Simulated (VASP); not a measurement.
# What goes wrong when SnS is relaxed with a bad input, part 2 of 2

Some relaxations of SnS get a fault in the input on purpose. Which of them show, and how? The starting structure is a computed structure from the Materials Project. The first relaxation on each setting starts from this cell expanded by 3 % in volume.

VASP 6.6.1.

Results so far: reference 23.05 Å³ an atom; a k mesh far too coarse 25.39 Å³ an atom.

### Step 5. Relaxation with too few ionic steps

Level of this step: PBEsol; plane waves and PAW (Sn_d, S) (VASP).

A slip made on purpose: too few ionic steps. Against step 2 the input has NSW = 2 (also changed: NELM).

INCAR

```
SYSTEM = SnS
PREC = Accurate
ENCUT = 450
EDIFF = 1E-06
NELM = 60
ISMEAR = 0
SIGMA = 0.03
LREAL = .FALSE.
ALGO = Normal
GGA = PS
NBANDS = 26
LORBIT = 11
LWAVE = .FALSE.
LCHARG = .FALSE.
KPAR = 4
IBRION = 2
NSW = 2
ISIF = 3
EDIFFG = -0.004
```

POSCAR

```
SnS
1.0
    2.0654708773     -5.9565214846      0.0000000000
    2.0654708773      5.9565214846      0.0000000000
    0.0000000000      0.0000000000      4.1308241441
Sn S
2 2
Direct
    0.1282178400      0.8717821600      0.7500000000
    0.8717821600      0.1282178400      0.2500000000
    0.3461255000      0.6538745000      0.7500000000
    0.6538745000      0.3461255000      0.2500000000
```

KPOINTS

```
Automatic mesh
0
Gamma
6 6 6
0 0 0
```

The projector-augmented-wave data sets are Sn_d and S (PBE family, release 64).

Launch:

```sh
$ mpirun -np 4 vasp_std
```

The program printed:

```text
[... set-up lines as in an earlier step ...]
 entering main loop
       N       E                     dE             d eps       ncg     rms          rms(c)
DAV:   1     0.343921641360E+03    0.34392E+03   -0.18396E+04  2736   0.185E+03
DAV:   2     0.278676986491E+02   -0.31605E+03   -0.30956E+03  2800   0.456E+02
DAV:   3    -0.175784782762E+02   -0.45446E+02   -0.44740E+02  3408   0.158E+02
DAV:   4    -0.196395503143E+02   -0.20611E+01   -0.20526E+01  3174   0.354E+01
[...]
DAV:  11    -0.190613097880E+02   -0.19566E-04   -0.74246E-05  4072   0.576E-02    0.198E-02
DAV:  12    -0.190613074784E+02    0.23096E-05   -0.11316E-05  2816   0.198E-02    0.695E-03
DAV:  13    -0.190613074318E+02    0.46542E-07   -0.23985E-06  2280   0.120E-02
   1 F= -.19061307E+02 E0= -.19061307E+02  d E =-.190613E+02
[...]
N       E                     dE             d eps       ncg     rms          rms(c)
DAV:   1    -0.210793196101E+02   -0.20180E+01   -0.42281E+01  3444   0.770E+01    0.855E+00
DAV:   2    -0.194591102888E+02    0.16202E+01   -0.37032E+00  3322   0.242E+01    0.342E+00
DAV:   3    -0.191343559147E+02    0.32475E+00   -0.10875E+00  3606   0.129E+01    0.948E-01
DAV:   4    -0.191190918840E+02    0.15264E-01   -0.70316E-02  3438   0.174E+00    0.384E-01
DAV:   5    -0.191162357298E+02    0.28562E-02   -0.47709E-03  3308   0.616E-01    0.187E-01
DAV:   6    -0.191159055111E+02    0.33022E-03   -0.10221E-03  3388   0.308E-01    0.607E-02
DAV:   7    -0.191158978348E+02    0.76764E-05   -0.67855E-05  3626   0.805E-02    0.164E-02
DAV:   8    -0.191158921532E+02    0.56816E-05   -0.12835E-05  3458   0.267E-02    0.387E-03
DAV:   9    -0.191158916098E+02    0.54337E-06   -0.11833E-06  1914   0.711E-03
   2 F= -.19115892E+02 E0= -.19115891E+02  d E =-.545842E-01
 trial-energy change:   -0.054584  1 .order   -0.051054   -0.156739    0.054631
 step:   0.7598(harm=  0.7415)  dis= 0.00523  next Energy=   -19.122403 (dE=-0.611E-01)
```

Elapsed: 66 s, on 4 MPI ranks of AMD EPYC 7R43, shared host; peak memory 1.1 GiB.

Parts of OUTCAR (step 5):

```text
  Total        0.5233534      0.9453315      0.5081463      0.0000000      0.0000000      0.0000000
  in kB        8.8965512     16.0698094      8.6380441      0.0000000      0.0000000      0.0000000
  external PRESSURE =      11.2014682 kB  Pullay stress =       0.0000000 kB

 POSITION                                       TOTAL-FORCE (eV/Angst)
 -----------------------------------------------------------------------------------
      2.01082      4.32510      3.01709         0.000000      0.432307      0.000000
      2.01082     -4.32510      1.00570         0.000000     -0.432307     -0.000000
      2.01082      1.79405      3.01709         0.000000     -0.326225     -0.000000
      2.01082     -1.79405      1.00570         0.000000      0.326225      0.000000
 -----------------------------------------------------------------------------------
    total drift:                                0.000000      0.000000      0.000000

  FREE ENERGIE OF THE ION-ELECTRON SYSTEM (eV)
  ---------------------------------------------------
  free  energy   TOTEN  =       -19.1158916098 eV

  energy  without entropy=      -19.1158912505  energy(sigma->0) =      -19.11589143

[... 1 part as in an earlier step ...]

[... 2 further parts left out ...]
[key lines of the parts left out:]
E-fermi :   6.6492
```

The relaxation used up its 2 ionic steps (NSW) before forces and stress met EDIFFG.

### Step 6. Relaxation with a functional's name that the tag doesn't take

A slip made on purpose: a functional's name that the tag doesn't take. Against step 2 the input has GGA = PBESOL (also changed: NELM).

Changes to INCAR since step 5:

```diff
@@ -9,3 +9,3 @@
 ALGO = Normal
-GGA = PS
+GGA = PBESOL
 NBANDS = 26
@@ -16,3 +16,3 @@
 IBRION = 2
-NSW = 2
+NSW = 50
 ISIF = 3
```

POSCAR is that of step 5.

KPOINTS is that of step 5.

Launch:

```sh
$ mpirun -np 4 vasp_std
```

The program printed:

```text
[banner, memory and clock lines left out]
running    4 mpi-ranks, on    1 nodes
[...]
|                                                                             |
|     EEEEEEE  RRRRRR   RRRRRR   OOOOOOO  RRRRRR      ###     ###     ###     |
|     E        R     R  R     R  O     O  R     R     ###     ###     ###     |
|     E        R     R  R     R  O     O  R     R     ###     ###     ###     |
|     EEEEE    RRRRRR   RRRRRR   O     O  RRRRRR       #       #       #      |
|     E        R   R    R   R    O     O  R   R                               |
|     E        R    R   R    R   O     O  R    R      ###     ###     ###     |
|     EEEEEEE  R     R  R     R  OOOOOOO  R     R     ###     ###     ###     |
|                                                                             |
|     Error: One of the selected functionals does not exist.                  |
|                                                                             |
|       ---->  I REFUSE TO CONTINUE WITH THIS SICK JOB ... BYE!!! <----       |
|                                                                             |

1
1
1
1
```

It took 4.8 s on 4 MPI ranks.

VASP stopped with this message: “Error: One of the selected functionals does not exist”.

### Step 7. Comparison

| run | ended | volume (Å³/atom) | change (%) | pressure left (GPa) | core minutes |
| --- | --- | --- | --- | --- | --- |
| reference | converged | 23.055 | - | 0.01 | 32.1 |
| a k mesh far too coarse | converged | 25.393 | 10.14 | -0.01 | 5.8 |
| a cutoff far too low | stopped by VASP | - | - | - | 0.547 |
| too few ionic steps | not converged | - | - | - | 4.4 |
| a functional's name that the tag doesn't take | stopped by VASP | - | - | - | 0.32 |

Core minutes are wall time times ranks, summed over the relaxations behind a row (those for a bulk modulus apart), on shared hosts.

### Step 8. Summary of results

```yaml
volume_of_the_reference: 23.05 Å³/atom
volume_against_the_reference_a_k_mesh_far_too_coarse: +10.14 %
run_with_a_cutoff_far_too_low: stopped by VASP
run_with_too_few_ionic_steps: not converged
run_with_a_functional_s_name_that_the_tag_doesn_t_take: stopped by VASP
```

**Reading.** VASP stopped by itself in the runs with a cutoff far too low and a functional's name that the tag doesn't take. The run with too few ionic steps didn't converge. Finished, and of the signs looked for here (warnings, stress, forces, entropy, moments, translations away from zero, imaginary modes) none stands out against the reference by the marks set here, though the cell is off: a k mesh far too coarse, with the volume changed by +10.1 %, a by -2.0 %, b by +12.5 % and c by -0.2 %. The reference was restarted once and the runs with a slip weren't, so their cells may not have settled fully. Further runs on this material are not shown.

[Lines on the potential files, build, host, timing and source positions are cut from VASP's logs without a mark.]

[Logs are printed without paths, hosts, clocks, repeated set-up lines and the standing remarks that a program may print on its own settings, such as how far it seeks lower states.]

[Hosts, paths, dates, database ids (printed as entryN), source tags and the programs' standing remarks are cut or masked in the printed files.]
